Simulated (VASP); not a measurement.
# LiMg3 (Fm-3m) in VASP: notebook

Runs on LiMg3. Level: PBEsol. Tasks: single point.

Program: VASP 6.6.1. These are calculated values, not measurements. Logs are shortened: lines on timing, memory, paths and dates and some standing lists are left out, and cuts for length are marked.

## 1. The structure

The structure is cubic, space group Fm-3m (No. 225). The conventional cell has a = 6.661 Å, b = 6.661 Å, c = 6.661 Å, α = 90.00°, β = 90.00°, γ = 90.00°. Li (site symmetry m-3m) is surrounded by 8 Mg at 2.88 Å. Mg (site symmetry m-3m) has 8 Mg at 2.88 Å as nearest neighbours. Around Mg (site symmetry -43m) lie 4 Li at 2.88 Å and 4 Mg at 2.88 Å.

The cell comes from a database or a generator and needn't be the stable form of this composition.

## 2. Single point, PBEsol

INCAR

```
ALGO = Normal
EDIFF = 1E-6
ENCUT = 520
GGA = PS
ISIF = 2
ISMEAR = -1
LASPH = T
LCHARG = F
LREAL = F
LWAVE = F
NBANDS = 12
NELM = 80
PREC = Accurate
SIGMA = 0.15
```

KPOINTS

```
k-points
0
Gamma
  5 5 5
```

POSCAR

```
LiMg3
1.0
    0.0000000000      3.3304917148      3.3304917148
    3.3304917148      0.0000000000      3.3304917148
    3.3304917148      3.3304917148      0.0000000000
Li Mg
1 3
Direct
    0.5000000000      0.5000000000      0.5000000000
    0.0000000000      0.0000000000      0.0000000000
    0.2500000000      0.2500000000      0.2500000000
    0.7500000000      0.7500000000      0.7500000000
```

Potentials or basis: VASP PAW PBE potentials, release 64 (Li_sv, Mg).

The run is started by

```
> cat potpaw_PBE.64/Li_sv/POTCAR potpaw_PBE.64/Mg/POTCAR > POTCAR
> mpirun -np 1 vasp_std > vasp.out
```

OUTCAR:

```text
EDIFF = 1E-6
   ENCUT = 520
   GGA = PS
   ISIF = 2
   ISMEAR = -1
   LASPH = T
   LREAL = F
   NELM = 80
   PREC = Accurate

 ion  position               nearest neighbor table
   1  0.500  0.500  0.500-   3 2.88   3 2.88   3 2.88   3 2.88   4 2.88   4 2.88   4 2.88   4 2.88

   2  0.000  0.000  0.000-   4 2.88   4 2.88   4 2.88   3 2.88   4 2.88   3 2.88   3 2.88   3 2.88

   3  0.250  0.250  0.250-   2 2.88   2 2.88   2 2.88   1 2.88   2 2.88   1 2.88   1 2.88   1 2.88
                             4 3.33   4 3.33   4 3.33   4 3.33   4 3.33   4 3.33
   4  0.750  0.750  0.750-   1 2.88   1 2.88   1 2.88   1 2.88   2 2.88   2 2.88   2 2.88   2 2.88
                             3 3.33   3 3.33   3 3.33   3 3.33   3 3.33   3 3.33

  LATTYP: Found a face centered cubic cell.
 ALAT       =     6.6609834296

  Lattice vectors:

 A1 = (   0.0000000000,   3.3304917148,   3.3304917148)
 A2 = (   3.3304917148,   0.0000000000,   3.3304917148)
 A3 = (   3.3304917148,   3.3304917148,   0.0000000000)

Analysis of symmetry for initial positions (statically):
=====================================================================
 Subroutine PRICEL returns:
 Original cell was already a primitive cell.

 Routine SETGRP: Setting up the symmetry group for a
 face centered cubic supercell.

 Subroutine GETGRP returns: Found 48 space group operations
[... 9 lines left out ...]

 Routine SETGRP: Setting up the symmetry group for a
 face centered cubic supercell.

 Subroutine GETGRP returns: Found 48 space group operations
[... 11 lines left out ...]
                                     Primitive cell

  volume of cell :      73.8848

  direct lattice vectors                    reciprocal lattice vectors
     0.000000000  3.330491715  3.330491715    -0.150127982  0.150127982  0.150127982
     3.330491715  0.000000000  3.330491715     0.150127982 -0.150127982  0.150127982
     3.330491715  3.330491715  0.000000000     0.150127982  0.150127982 -0.150127982

  length of vectors
     4.710026552  4.710026552  4.710026552     0.260029292  0.260029292  0.260029292

  position of ions in fractional coordinates (direct lattice)
     0.500000000  0.500000000  0.500000000
     0.000000000  0.000000000  0.000000000
     0.250000000  0.250000000  0.250000000
     0.750000000  0.750000000  0.750000000

  ion indices of the primitive-cell ions
   primitive index   ion index
                 1           1
                 2           2
                 3           3
                 4           4

----------------------------------------------------------------------------------------

 KPOINTS: k-points

Automatic generation of k-mesh.
 Grid dimensions read from file:
 generate k-points for:    5    5    5

 Generating k-lattice:

  Cartesian coordinates                     Fractional coordinates (reciprocal lattice)
    -0.030025596  0.030025596  0.030025596     0.200000000  0.000000000  0.000000000
     0.030025596 -0.030025596  0.030025596     0.000000000  0.200000000  0.000000000
     0.030025596  0.030025596 -0.030025596     0.000000000  0.000000000  0.200000000

  Length of vectors
     0.052005858  0.052005858  0.052005858

  Shift w.r.t. Gamma in fractional coordinates (k-lattice)
     0.000000000  0.000000000  0.000000000

 Subroutine IBZKPT returns following result:
 ===========================================

 Found     10 irreducible k-points:

 Following reciprocal coordinates:
            Coordinates               Weight
  0.000000  0.000000  0.000000      1.000000
  0.200000  0.000000  0.000000      8.000000
  0.400000  0.000000  0.000000      8.000000
  0.200000  0.200000  0.000000      6.000000
  0.400000  0.200000  0.000000     24.000000
 -0.400000  0.200000  0.000000     24.000000
 -0.200000  0.200000  0.000000     12.000000
  0.400000  0.400000  0.000000      6.000000
 -0.400000  0.400000  0.000000     12.000000
 -0.400000  0.400000  0.200000     24.000000
   k-points           NKPTS =     10   k-points in BZ     NKDIM =     10   number of bands    NBANDS=     12
   number of dos      NEDOS =    301   number of ions     NIONS =      4
   total plane-waves  NPLWV =  46656
   dimension x,y,z NGX =    36 NGY =   36 NGZ =   36
   dimension x,y,z NGXF=    72 NGYF=   72 NGZF=   72
   ions per type =               1   3
   NGX,Y,Z   is equivalent  to a cutoff of  12.71, 12.71, 12.71 a.u.
   NGXF,Y,Z  is equivalent  to a cutoff of  25.41, 25.41, 25.41 a.u.
 SYSTEM =  unknown system
   PREC   = accura    normal or accurate (medium, high low for compatibility)
   ISTART =      0    job   : 0-new  1-cont  2-samecut
   ICHARG =      2    charge: 1-file 2-atom 10-const
   ISPIN  =      1    spin polarized calculation?
   LNONCOLLINEAR =      F non collinear calculations
   LSORBIT =      F    spin-orbit coupling
   LASPH  =      T    aspherical Exc in radial PAW
   ENCUT  =  520.0 eV  38.22 Ry    6.18 a.u.   8.76  8.76  8.76*2*pi/ulx,y,z
   NELM   =     80;   NELMIN=  2; NELMDL= -5     # of ELM steps
   EDIFF  = 0.1E-05   stopping-criterion for ELM
   LREAL  =      F    real-space projection
   EDIFFG = 0.1E-04   stopping-criterion for IOM
   NSW    =      0    number of steps for IOM
   IBRION =     -1    ionic relax: 0-MD 1-quasi-New 2-CG
   NFREE  =      0    steps in history (QN), initial steepest desc. (CG)
   ISIF   =      2    stress and relaxation
   ISYM   =      2    0-nonsym 1-usesym 2-fastsym
   POTIM  = 0.5000    time-step for ionic-motion
   TEBEG  =    0.0;   TEEND  =   0.0 temperature during run
   PSTRESS=    0.0 pullay stress
   NELECT =       9.0000    total number of electrons
   NUPDOWN=      -1.0000    fix difference up-down
   EMIN   =  10.00;   EMAX   =-10.00  energy-range for DOS
   EFERMI =   0.00;   METHOD = LEGACY
   ISMEAR =    -1;   SIGMA  =   0.15  broadening in eV -4-tet -1-fermi 0-gaus
   EFERMI_NEDOS =   21; number of points for ismear=-14 and -15
   IALGO  =     38    algorithm
   IMIX   =      4    mixing-type and parameters
     AMIX     =   0.40;   BMIX     =  1.00
     AMIX_MAG =   1.60;   BMIX_MAG =  1.00
  volume/ion in A,a.u.               =      18.47       124.65
  Fermi-wavevector in a.u.,A,eV,Ry     =   0.811529  1.533567  8.960513  0.658579
  Thomas-Fermi vector in A             =   1.920905
   LORBIT       =      0    0 simple, 1 ext, 2 COOP (PROOUT), +10 PAW based schemes
   GGA     = PS    functional components
   LHFCALC =     F    Hartree Fock is set to
   AEXX    =    0.0000 exact exchange contribution
   IVDW    =     0    specifies the selected vdW correction
   LEPSILON=     F    determine dielectric tensor
   LRPA    =     F    only Hartree local field effects (RPA)
 non-spin polarized calculation
  energy-cutoff  :      520.00
  volume of cell :       73.88
 maximum number of plane-waves:      2008
   NGX = 17   NGY = 17   NGZ = 17

 number of electron       9.0000010 magnetization

 Free energy of the ion-electron system (eV)
  ---------------------------------------------------
  ext. energy  EPLUGINS =         0.00000000
  ---------------------------------------------------
  free energy    TOTEN  =        -7.10107534 eV

  energy without entropy =       -7.01197943  energy(sigma->0) =       -7.05652738

 E-fermi :   2.9835     XC(G=0):  -8.7976

 val. band max:        2.9134336541   @ k =   0.4000   0.4000   0.0000
 cond. band min:       3.5030697688   @ k =  -0.4000   0.4000   0.0000
 fundamental gap:      0.5896361147
 Fermi energy:         2.9835399365

 k-point     1 :       0.0000    0.0000    0.0000
  band No.  band energies     occupation
      1     -42.5239      2.00000
      2      -3.9405      2.00000
      3       4.7617      0.00001
      4       4.7617      0.00001
      5       4.7617      0.00001
      6       4.9635      0.00000
      7       4.9635      0.00000
      8       4.9635      0.00000
      9       7.8506      0.00000
     10       7.9793      0.00000
     11       7.9793      0.00000
     12       7.9793      0.00000

 k-point     2 :       0.2000    0.0000    0.0000
  band No.  band energies     occupation
      1     -42.5239      2.00000
      2      -3.5614      2.00000
      3       2.0507      1.99603
      4       3.9927      0.00239
      5       3.9927      0.00239
      6       5.8699      0.00000
      7       5.8699      0.00000
      8       5.9537      0.00000
      9       6.4848      0.00000
     10       6.4848      0.00000
     11       7.5453      0.00000
     12       9.5234      0.00000

 k-point     3 :       0.4000    0.0000    0.0000
  band No.  band energies     occupation
      1     -42.5239      2.00000
      2      -2.4604      2.00000
      3      -0.4370      2.00000
      4       3.8739      0.00527
      5       3.8739      0.00527
      6       4.4993      0.00008
      7       4.4993      0.00008
      8       5.7809      0.00000
      9       7.2789      0.00000
     10       8.8167      0.00000
     11       8.8167      0.00000
     12      11.4682      0.00000
[... 76 lines left out ...]
 k-point     9 :      -0.4000    0.4000    0.0000
  band No.  band energies     occupation
      1     -42.5239      2.00000
      2      -0.7758      2.00000
      3      -0.5173      2.00000
      4       0.3496      2.00000
      5       2.0176      1.99681
      6       3.5031      0.06074
      7       5.3664      0.00000
      8       8.8164      0.00000
      9       8.8573      0.00000
     10      10.0108      0.00000
     11      10.0246      0.00000
     12      11.7171      0.00000

 k-point    10 :      -0.4000    0.4000    0.2000
  band No.  band energies     occupation
      1     -42.5238      2.00000
      2      -1.4689      2.00000
      3       0.2646      2.00000
      4       0.5360      2.00000
      5       1.3824      1.99995
      6       5.4856      0.00000
      7       5.6623      0.00000
      8       6.3176      0.00000
      9       8.6083      0.00000
     10      10.1639      0.00000
     11      10.5436      0.00000
     12      10.5934      0.00000

------------------------ aborting loop because EDIFF is reached ----------------------------------------

  FORCE on cell =-STRESS in cart. coord.  units (eV):
  Direction    XX          YY          ZZ          XY          YZ          ZX
  --------------------------------------------------------------------------------------
  -------------------------------------------------------------------------------------
  Total        2.7768233      2.7768233      2.7768233      0.0000000      0.0000000      0.0000000
  in kB       60.2148704     60.2148704     60.2148704      0.0000000      0.0000000      0.0000000
  external PRESSURE =      60.2148704 kB  Pullay stress =       0.0000000 kB

 VOLUME and BASIS-vectors are now :
 -----------------------------------------------------------------------------
  energy-cutoff  :      520.00
  volume of cell :       73.88
      direct lattice vectors                 reciprocal lattice vectors
     0.000000000  3.330491715  3.330491715    -0.150127982  0.150127982  0.150127982
     3.330491715  0.000000000  3.330491715     0.150127982 -0.150127982  0.150127982
     3.330491715  3.330491715  0.000000000     0.150127982  0.150127982 -0.150127982

 POSITION                                       TOTAL-FORCE (eV/Angst)
 -----------------------------------------------------------------------------------
      3.33049      3.33049      3.33049         0.000000      0.000000     -0.000000
      0.00000      0.00000      0.00000         0.000000      0.000000     -0.000000
      1.66525      1.66525      1.66525        -0.000000      0.000000     -0.000000
      4.99574      4.99574      4.99574         0.000000     -0.000000      0.000000
 -----------------------------------------------------------------------------------
    total drift:                                0.000000      0.000000      0.000000

  FREE ENERGIE OF THE ION-ELECTRON SYSTEM (eV)
  ---------------------------------------------------
  free  energy   TOTEN  =        -7.1010753385 eV

  energy  without entropy=       -7.0119794275  energy(sigma->0) =       -7.05652738
```

It took 9.7 s on 1 thread of Intel Xeon Platinum 8488C (Sapphire Rapids), shared host; peak memory 0.19 GiB.

Results:

| Quantity | Value |
| --- | --- |
| Free energy | -7.1011 eV |
| Band gap on the k mesh | none (metal or under the smearing width) |

Caveat: the cutoff is under 1.25 times the usual one of these potentials, so pressure, stress and relaxed cells hold a basis-set (Pulay) error; the PAW data sets were made with another functional, which shifts forces and pressure a little.

## 3. Single point, PBEsol

This run uses another cell than the first one, of 17.82 Å³/atom, 0.965 times its volume.

INCAR

```
SYSTEM = LiMg3
  PREC = Accurate
  ENCUT = 520
  EDIFF = 1E-6
  ISMEAR = -1
  SIGMA = 0.15
  LREAL = .False.
  LASPH = .True.
  NELM = 60
  ALGO = Normal
  ISIF = 2
  LWAVE = .False.
  LCHARG = .False.
  GGA = PS
  NBANDS = 12
```

KPOINTS

```
regular mesh
0
Gamma
  5 5 5
  0 0 0
```

POSCAR

```
LiMg3
1.0
    0.0000000000      3.2910228475      3.2910228475
    3.2910228475      0.0000000000      3.2910228475
    3.2910228475      3.2910228475      0.0000000000
Li Mg
1 3
Direct
    0.5000000000      0.5000000000      0.5000000000
    0.0000000000      0.0000000000      0.0000000000
    0.2500000000      0.2500000000      0.2500000000
    0.7500000000      0.7500000000      0.7500000000
```

Potentials or basis: VASP PAW PBE potentials, release 64 (Li_sv, Mg).

The run is started by

```
> cat potpaw_PBE.64/Li_sv/POTCAR potpaw_PBE.64/Mg/POTCAR > POTCAR
> mpirun -np 1 vasp_std > vasp.out
```

Run time: 8.6 s. Hardware: 1 thread of Intel Xeon Platinum 8488C (Sapphire Rapids), shared host; peak memory 0.2 GiB.

It converged, with:

* Free energy: -6.9867 eV
* Band gap on the k mesh: none (metal or under the smearing width)

Levels at points of the mesh, in eV from the Fermi level:
```tsv
k point	band 1	band 2	band 3	band 4	band 5	band 6	band 7	band 8	band 9
(0.00, 0.00, 0.00)	-45.44	-7.06	1.79	1.79	1.79	2.03	2.03	2.03	5.09
```

Caveat: the cutoff is under 1.25 times the usual one of these potentials, so pressure, stress and relaxed cells hold a basis-set (Pulay) error; the PAW data sets were made with another functional, which shifts forces and pressure a little.

[end of part 1 of 2]
